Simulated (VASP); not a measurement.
# K2GaAgF6 (I4/m) in VASP: notebook

Runs on K2GaAgF6. Level: PBEsol. Tasks: single point.

All numbers are computed with VASP 6.6.1; they aren't measurements. Logs are shortened: lines on timing, memory, paths and dates and some standing lists are left out, and cuts for length are marked.

## 1. The cell of the first run

Symmetry: I4/m, No. 87, tetragonal system. The conventional cell has a = 6.022 Å, b = 6.022 Å, c = 8.516 Å, α = 90.00°, β = 90.00°, γ = 90.00°. Within 3.7 Å of K (site symmetry -4) lie 12 F at 2.72 to 3.36 Å and 4 Ga at 3.69 Å and 4 Ag at 3.69 Å. Within 2.5 Å of Ga (site symmetry 4/m) lie 6 F at 1.91 Å. Within 3.1 Å of Ag (site symmetry 4/m) lie 6 F at 2.35 to 2.44 Å. Within 2.5 Å of F (site symmetry m) lie 1 Ga at 1.91 Å and 1 Ag at 2.44 Å. F (site symmetry 4) has 1 Ga at 1.91 Å and 1 Ag at 2.35 Å within 2.5 Å.

## 2. Single point, PBEsol (atoms displaced along a vibrational mode, then relaxed in part)

The input, INCAR:

```
SYSTEM = K2GaAgF6
  ALGO = Normal
  EDIFF = 1E-6
  ENCUT = 520
  GGA = PS
  ISIF = 2
  ISMEAR = 0
  LASPH = .TRUE.
  LCHARG = .FALSE.
  LREAL = .FALSE.
  LWAVE = .FALSE.
  NBANDS = 53
  NELM = 80
  PREC = Accurate
  SIGMA = 0.05
```

The input, KPOINTS:

```
k-points
0
G
  6 6 6
  0 0 0
```

The input, POSCAR:

```
K2GaAgF6
1.0
    0.0000000000      4.2578773968      4.2578773968
    4.2578773968      0.0000000000      4.2578773968
    4.2578773968      4.2578773968      0.0000000000
K Ga Ag F
2 1 1 6
Direct
    0.2500000000      0.2500000000      0.2500000000
    0.7500000000      0.7500000000      0.7500000000
    0.0000000000      0.0000000000      0.0000000000
    0.5000000000      0.5000000000      0.5000000000
    0.1651966073      0.2709295731      0.8348033927
    0.2709295731      0.8348033927      0.7290704269
    0.8348033927      0.7290704269      0.1651966073
    0.2240667744      0.7759332256      0.2240667744
    0.7759332256      0.2240667744      0.7759332256
    0.7290704269      0.1651966073      0.2709295731
```

Potentials or basis: VASP PAW PBE potentials, release 64 (K_sv, Ga_d, Ag, F).

Command:

```
> cat potpaw_PBE.64/K_sv/POTCAR potpaw_PBE.64/Ga_d/POTCAR potpaw_PBE.64/Ag/POTCAR potpaw_PBE.64/F/POTCAR > POTCAR
> mpirun -np 1 vasp_std > vasp.out
```

OUTCAR:

```text
SYSTEM = K2GaAgF6
   EDIFF = 1E-6
   ENCUT = 520
   GGA = PS
   ISIF = 2
   ISMEAR = 0
   LASPH = .TRUE.
   LREAL = .FALSE.
   NELM = 80
   PREC = Accurate

 ion  position               nearest neighbor table
   1  0.250  0.250  0.250-   5 2.72   6 2.72   7 2.72  10 2.72   4 3.69   4 3.69   4 3.69   4 3.69

   2  0.750  0.750  0.750-   7 2.72   6 2.72   5 2.72  10 2.72   4 3.69   4 3.69   4 3.69   4 3.69

   3  0.000  0.000  0.000-   8 1.91   9 1.91   7 1.91   5 1.91   6 1.91  10 1.91
   4  0.500  0.500  0.500-   8 2.35   9 2.35   7 2.44   5 2.44   6 2.44  10 2.44   1 3.69   1 3.69
                             1 3.69   2 3.69   1 3.69   2 3.69   2 3.69   2 3.69
   5  0.165  0.271  0.835-   3 1.91   4 2.44   1 2.72   2 2.72
   6  0.271  0.835  0.729-   3 1.91   4 2.44   1 2.72   2 2.72
   7  0.835  0.729  0.165-   3 1.91   4 2.44   2 2.72   1 2.72
   8  0.224  0.776  0.224-   3 1.91   4 2.35
   9  0.776  0.224  0.776-   3 1.91   4 2.35
  10  0.729  0.165  0.271-   3 1.91   4 2.44   1 2.72   2 2.72

  LATTYP: Found a face centered cubic cell.
 ALAT       =     8.5157547936

  Lattice vectors:

 A1 = (   0.0000000000,   4.2578773968,   4.2578773968)
 A2 = (   4.2578773968,   0.0000000000,   4.2578773968)
 A3 = (   4.2578773968,   4.2578773968,   0.0000000000)

Analysis of symmetry for initial positions (statically):
=====================================================================
 Subroutine PRICEL returns:
 Original cell was already a primitive cell.

 Routine SETGRP: Setting up the symmetry group for a
 face centered cubic supercell.

 Subroutine GETGRP returns: Found  8 space group operations
 (whereof  8 operations were pure point group operations)
 out of a pool of 48 trial point group operations.

The static configuration has the point symmetry C_4h.

Analysis of symmetry for dynamics (positions and initial velocities):
=====================================================================
 Subroutine PRICEL returns:
 Original cell was already a primitive cell.

 Routine SETGRP: Setting up the symmetry group for a
 face centered cubic supercell.

 Subroutine GETGRP returns: Found  8 space group operations
 (whereof  8 operations were pure point group operations)
 out of a pool of 48 trial point group operations.

The dynamic configuration has the point symmetry C_4h.

 Subroutine INISYM returns: Found  8 space group operations
 (whereof  8 operations are pure point group operations),
 and found     1 'primitive' translations

----------------------------------------------------------------------------------------

                                     Primitive cell

  volume of cell :     154.3865

  direct lattice vectors                    reciprocal lattice vectors
     0.000000000  4.257877397  4.257877397    -0.117429403  0.117429403  0.117429403
     4.257877397  0.000000000  4.257877397     0.117429403 -0.117429403  0.117429403
     4.257877397  4.257877397  0.000000000     0.117429403  0.117429403 -0.117429403

  length of vectors
     6.021547961  6.021547961  6.021547961     0.203393692  0.203393692  0.203393692

  position of ions in fractional coordinates (direct lattice)
     0.250000000  0.250000000  0.250000000
     0.750000000  0.750000000  0.750000000
     0.000000000  0.000000000  0.000000000
     0.500000000  0.500000000  0.500000000
     0.165196607  0.270929573  0.834803393
     0.270929573  0.834803393  0.729070427
     0.834803393  0.729070427  0.165196607
     0.224066774  0.775933226  0.224066774
     0.775933226  0.224066774  0.775933226
     0.729070427  0.165196607  0.270929573

  ion indices of the primitive-cell ions
   primitive index   ion index
                 1           1
                 2           2
                 3           3
                 4           4
                 5           5
                 6           6
                 7           7
                 8           8
                 9           9
                10          10

----------------------------------------------------------------------------------------

 KPOINTS: k-points

Automatic generation of k-mesh.
 Grid dimensions read from file:
 generate k-points for:    6    6    6

 Generating k-lattice:

  Cartesian coordinates                     Fractional coordinates (reciprocal lattice)
    -0.019571567  0.019571567  0.019571567     0.166666667  0.000000000  0.000000000
     0.019571567 -0.019571567  0.019571567     0.000000000  0.166666667  0.000000000
     0.019571567  0.019571567 -0.019571567     0.000000000  0.000000000  0.166666667

  Length of vectors
     0.033898949  0.033898949  0.033898949

  Shift w.r.t. Gamma in fractional coordinates (k-lattice)
     0.000000000  0.000000000  0.000000000

 Subroutine IBZKPT returns following result:
 ===========================================

 Found     36 irreducible k-points:

 Following reciprocal coordinates:
            Coordinates               Weight
  0.000000  0.000000  0.000000      1.000000
  0.166667  0.000000  0.000000      8.000000
  0.333333  0.000000  0.000000      8.000000
  0.500000  0.000000  0.000000      4.000000
  0.166667  0.166667  0.000000      4.000000
  0.166667  0.000000  0.166667      2.000000
[... 16 lines left out ...]
 -0.333333  0.333333  0.000000      8.000000
  0.333333  0.000000 -0.333333      4.000000
 [... further k-points ...]
   k-points           NKPTS =     36   k-points in BZ     NKDIM =     36   number of bands    NBANDS=     53
   number of dos      NEDOS =    301   number of ions     NIONS =     10
   total plane-waves  NPLWV = 110592
   dimension x,y,z NGX =    48 NGY =   48 NGZ =   48
   dimension x,y,z NGXF=    96 NGYF=   96 NGZF=   96
   ions per type =               2   1   1   6
   NGX,Y,Z   is equivalent  to a cutoff of  13.25, 13.25, 13.25 a.u.
   NGXF,Y,Z  is equivalent  to a cutoff of  26.50, 26.50, 26.50 a.u.
 SYSTEM =  K2GaAgF6
   PREC   = accura    normal or accurate (medium, high low for compatibility)
   ISTART =      0    job   : 0-new  1-cont  2-samecut
   ICHARG =      2    charge: 1-file 2-atom 10-const
   ISPIN  =      1    spin polarized calculation?
   LNONCOLLINEAR =      F non collinear calculations
   LSORBIT =      F    spin-orbit coupling
   LASPH  =      T    aspherical Exc in radial PAW
   ENCUT  =  520.0 eV  38.22 Ry    6.18 a.u.  11.20 11.20 11.20*2*pi/ulx,y,z
   NELM   =     80;   NELMIN=  2; NELMDL= -5     # of ELM steps
   EDIFF  = 0.1E-05   stopping-criterion for ELM
   LREAL  =      F    real-space projection
   EDIFFG = 0.1E-04   stopping-criterion for IOM
   NSW    =      0    number of steps for IOM
   IBRION =     -1    ionic relax: 0-MD 1-quasi-New 2-CG
   NFREE  =      0    steps in history (QN), initial steepest desc. (CG)
   ISIF   =      2    stress and relaxation
   ISYM   =      2    0-nonsym 1-usesym 2-fastsym
   POTIM  = 0.5000    time-step for ionic-motion
   TEBEG  =    0.0;   TEEND  =   0.0 temperature during run
   PSTRESS=    0.0 pullay stress
   NELECT =      84.0000    total number of electrons
   NUPDOWN=      -1.0000    fix difference up-down
   EMIN   =  10.00;   EMAX   =-10.00  energy-range for DOS
   EFERMI =   0.00;   METHOD = LEGACY
   ISMEAR =     0;   SIGMA  =   0.05  broadening in eV -4-tet -1-fermi 0-gaus
   EFERMI_NEDOS =   21; number of points for ismear=-14 and -15
   IALGO  =     38    algorithm
   IMIX   =      4    mixing-type and parameters
     AMIX     =   0.40;   BMIX     =  1.00
     AMIX_MAG =   1.60;   BMIX_MAG =  1.00
  volume/ion in A,a.u.               =      15.44       104.19
  Fermi-wavevector in a.u.,A,eV,Ry     =   1.336487  2.525594 24.302697  1.786198
  Thomas-Fermi vector in A             =   2.465110
   LORBIT       =      0    0 simple, 1 ext, 2 COOP (PROOUT), +10 PAW based schemes
   GGA     = PS    functional components
   LHFCALC =     F    Hartree Fock is set to
   AEXX    =    0.0000 exact exchange contribution
   IVDW    =     0    specifies the selected vdW correction
   LEPSILON=     F    determine dielectric tensor
   LRPA    =     F    only Hartree local field effects (RPA)
 non-spin polarized calculation
 Gauss-broadening in eV      SIGMA  =   0.05
  energy-cutoff  :      520.00
  volume of cell :      154.39
 maximum number of plane-waves:      4184
 NGX is ok and might be reduce to    48
   NGX = 23   NGY = 23   NGZ = 23

 number of electron      84.0000017 magnetization

 Free energy of the ion-electron system (eV)
  ---------------------------------------------------
  ext. energy  EPLUGINS =         0.00000000
  ---------------------------------------------------
  free energy    TOTEN  =       -44.79415071 eV

  energy without entropy =      -44.79415071  energy(sigma->0) =      -44.79415071

 E-fermi :   0.8059     XC(G=0):  -9.5254

 val. band max:        0.4932251493   @ k =   0.0000   0.0000   0.0000
 cond. band min:       2.6515823496   @ k =   0.0000   0.0000   0.0000
 fundamental gap:      2.1583572003
 Fermi energy:         0.8059233150

 k-point     1 :       0.0000    0.0000    0.0000
  band No.  band energies     occupation
      1     -27.5493      2.00000
      2     -27.5219      2.00000
      3     -22.0670      2.00000
      4     -21.5662      2.00000
      5     -21.4651      2.00000
      6     -21.4651      2.00000
[... 45 lines left out ...]
     52      10.1952      0.00000
     53      10.3799      0.00000

 k-point     2 :       0.1667    0.0000    0.0000
  band No.  band energies     occupation
      1     -27.5470      2.00000
      2     -27.5234      2.00000
      3     -22.0610      2.00000
      4     -21.5709      2.00000
      5     -21.4744      2.00000
      6     -21.4652      2.00000
[... 45 lines left out ...]
     52      10.0953      0.00000
     53      10.3232      0.00000
[... 1174 lines left out ...]
     52      10.2332      0.00000
     53      10.3093      0.00000

 k-point    24 :       0.3333    0.0000   -0.3333
  band No.  band energies     occupation
      1     -27.5357      2.00000
      2     -27.5315      2.00000
      3     -22.0419      2.00000
      4     -21.5702      2.00000
      5     -21.5215      2.00000
      6     -21.4675      2.00000
[... 45 lines left out ...]
     52      10.1596      0.00000
     53      10.4578      0.00000

 [... further k-points ...]

------------------------ aborting loop because EDIFF is reached ----------------------------------------

  FORCE on cell =-STRESS in cart. coord.  units (eV):
  Direction    XX          YY          ZZ          XY          YZ          ZX
  --------------------------------------------------------------------------------------
  -------------------------------------------------------------------------------------
  Total       -1.0294458     -0.0434375     -1.0294458      0.0000000     -0.0000000      0.0000006
  in kB      -10.6832801     -0.4507809    -10.6832801      0.0000000     -0.0000000      0.0000060
  external PRESSURE =      -7.2724470 kB  Pullay stress =       0.0000000 kB

 VOLUME and BASIS-vectors are now :
 -----------------------------------------------------------------------------
  energy-cutoff  :      520.00
  volume of cell :      154.39
      direct lattice vectors                 reciprocal lattice vectors
     0.000000000  4.257877397  4.257877397    -0.117429403  0.117429403  0.117429403
     4.257877397  0.000000000  4.257877397     0.117429403 -0.117429403  0.117429403
     4.257877397  4.257877397  0.000000000     0.117429403  0.117429403 -0.117429403

 POSITION                                       TOTAL-FORCE (eV/Angst)
 -----------------------------------------------------------------------------------
      2.12894      2.12894      2.12894         0.000000     -0.000000     -0.000000
      6.38682      6.38682      6.38682         0.000000     -0.000000     -0.000000
      0.00000      0.00000      0.00000         0.000000     -0.000000     -0.000000
      4.25788      4.25788      4.25788         0.000000     -0.000000     -0.000000
      4.70808      4.25788      1.85697         0.008299     -0.000000      0.074830
      6.65878      4.25788      4.70808        -0.074830     -0.000000      0.008299
      3.80768      4.25788      6.65878        -0.008299     -0.000000     -0.074830
      4.25788      1.90810      4.25788         0.000000      0.079443     -0.000000
      4.25788      6.60766      4.25788         0.000000     -0.079443     -0.000000
      1.85697      4.25788      3.80768         0.074830     -0.000000     -0.008299
 -----------------------------------------------------------------------------------
    total drift:                               -0.000000      0.000000      0.000000

  FREE ENERGIE OF THE ION-ELECTRON SYSTEM (eV)
  ---------------------------------------------------
  free  energy   TOTEN  =       -44.7941507130 eV

  energy  without entropy=      -44.7941507130  energy(sigma->0) =      -44.79415071
```

Run time: 10 min. Hardware: 1 thread of Intel Xeon 8259CL, shared host; peak memory 0.49 GiB.

Results:

| Quantity | Value |
| --- | --- |
| Free energy | -44.7942 eV |
| Pressure | -0.7 GPa |
| Largest force | 0.079 eV/Å |
| Band gap on the k mesh | 2.16 eV |

Forces in eV/Å, atoms in the order of the input:
```
K    0.000  0.000  0.000
K    0.000  0.000  0.000
Ga   0.000  0.000  0.000
Ag   0.000  0.000  0.000
F    0.008  0.000  0.075
F   -0.075  0.000  0.008
F   -0.008  0.000 -0.075
F    0.000  0.079  0.000
F    0.000 -0.079  0.000
F    0.075  0.000 -0.008
```

Caveat: the cell differs from its parent crystal (atoms displaced along a vibrational mode, then relaxed in part); the PAW data sets were made with another functional, which shifts forces and pressure a little. A k mesh can miss the band edges.

## 3. Single point, PBEsol

The input, INCAR:

```
ALGO = Normal
EDIFF = 1E-6
ENCUT = 520
GGA = PS
ISIF = 2
ISMEAR = 0
LASPH = True
LCHARG = True
LELF = True
LREAL = False
LVHAR = True
LWAVE = False
NBANDS = 53
NELM = 80
PREC = Accurate
SIGMA = 0.05
```

The input, KPOINTS:

```
k-points
0
Gamma
  6 6 6
```

The input, POSCAR:

```
K2GaAgF6
1.0
    0.0000000000      4.2578773968      4.2578773968
    4.2578773968      0.0000000000      4.2578773968
    4.2578773968      4.2578773968      0.0000000000
K Ga Ag F
2 1 1 6
Direct
    0.2500000354      0.2500000354      0.2500000354
    0.7499999888      0.7499999888      0.7499999888
    0.0000000000      0.0000000000      0.0000000000
    0.4999999534      0.4999999534      0.4999999534
    0.1651966307      0.2709295953      0.8348032761
    0.2709294779      0.8348033935      0.7290704289
    0.8348033935      0.7290704289      0.1651965133
    0.2240668087      0.7759330981      0.2240668087
    0.7759332156      0.2240666912      0.7759332156
    0.7290703115      0.1651966307      0.2709295953
```

Potentials or basis: VASP PAW PBE potentials, release 64 (K_sv, Ga_d, Ag, F).

Command:

```
> cat potpaw_PBE.64/K_sv/POTCAR potpaw_PBE.64/Ga_d/POTCAR potpaw_PBE.64/Ag/POTCAR potpaw_PBE.64/F/POTCAR > POTCAR
> mpirun -np 1 vasp_std > vasp.out
```

OUTCAR:

```text
EDIFF = 1E-6
   ENCUT = 520
   GGA = PS
   ISIF = 2
   ISMEAR = 0
   LASPH = True
   LREAL = False
   NELM = 80
   PREC = Accurate

 ion  position               nearest neighbor table
   1  0.250  0.250  0.250-  10 2.72   6 2.72   7 2.72   5 2.72   4 3.69   4 3.69   4 3.69   4 3.69

   2  0.750  0.750  0.750-   7 2.72   5 2.72  10 2.72   6 2.72   4 3.69   4 3.69   4 3.69   4 3.69

   3  0.000  0.000  0.000-   9 1.91   8 1.91   6 1.91   7 1.91   5 1.91  10 1.91
[... 1569 lines left out ...]
  in kB      -10.6833246     -0.4508455    -10.6833246      0.0000000      0.0000000      0.0000059
  external PRESSURE =      -7.2724982 kB  Pullay stress =       0.0000000 kB

 VOLUME and BASIS-vectors are now :
 -----------------------------------------------------------------------------
  energy-cutoff  :      520.00
  volume of cell :      154.39
      direct lattice vectors                 reciprocal lattice vectors
     0.000000000  4.257877397  4.257877397    -0.117429403  0.117429403  0.117429403
     4.257877397  0.000000000  4.257877397     0.117429403 -0.117429403  0.117429403
     4.257877397  4.257877397  0.000000000     0.117429403  0.117429403 -0.117429403

 POSITION                                       TOTAL-FORCE (eV/Angst)
 -----------------------------------------------------------------------------------
      2.12894      2.12894      2.12894         0.000000      0.000000     -0.000000
      6.38682      6.38682      6.38682         0.000000      0.000000     -0.000000
      0.00000      0.00000      0.00000         0.000000      0.000000     -0.000000
      4.25788      4.25788      4.25788        -0.000000      0.000000     -0.000000
      4.70808      4.25788      1.85697         0.008299      0.000000      0.074829
      6.65878      4.25788      4.70808        -0.074829      0.000000      0.008299
      3.80768      4.25788      6.65878        -0.008299      0.000000     -0.074829
      4.25788      1.90810      4.25788         0.000000      0.079440     -0.000000
      4.25788      6.60766      4.25788         0.000000     -0.079440     -0.000000
      1.85697      4.25788      3.80768         0.074829      0.000000     -0.008299
 -----------------------------------------------------------------------------------
    total drift:                                0.002930      0.002870      0.002760

  FREE ENERGIE OF THE ION-ELECTRON SYSTEM (eV)
  ---------------------------------------------------
  free  energy   TOTEN  =       -44.7941508209 eV

  energy  without entropy=      -44.7941508209  energy(sigma->0) =      -44.79415082
```

It took 12 min on 1 thread of Intel Xeon 8259CL, shared host; peak memory 0.49 GiB.

What came out:

```yaml
Free_energy: -44.7942 eV
Pressure: -0.7 GPa
Largest_force: 0.079 eV/Å
Band_gap_on_the_k_mesh: 2.16 eV
```

Forces on the atoms (eV/Å):
```
K    0.000  0.000  0.000
K    0.000  0.000  0.000
Ga   0.000  0.000  0.000
Ag   0.000  0.000  0.000
F    0.008  0.000  0.075
F   -0.075  0.000  0.008
F   -0.008  0.000 -0.075
F    0.000  0.079  0.000
F    0.000 -0.079  0.000
F    0.075  0.000 -0.008
```

Caveat: the PAW data sets were made with another functional, which shifts forces and pressure a little. A k mesh can miss the band edges.
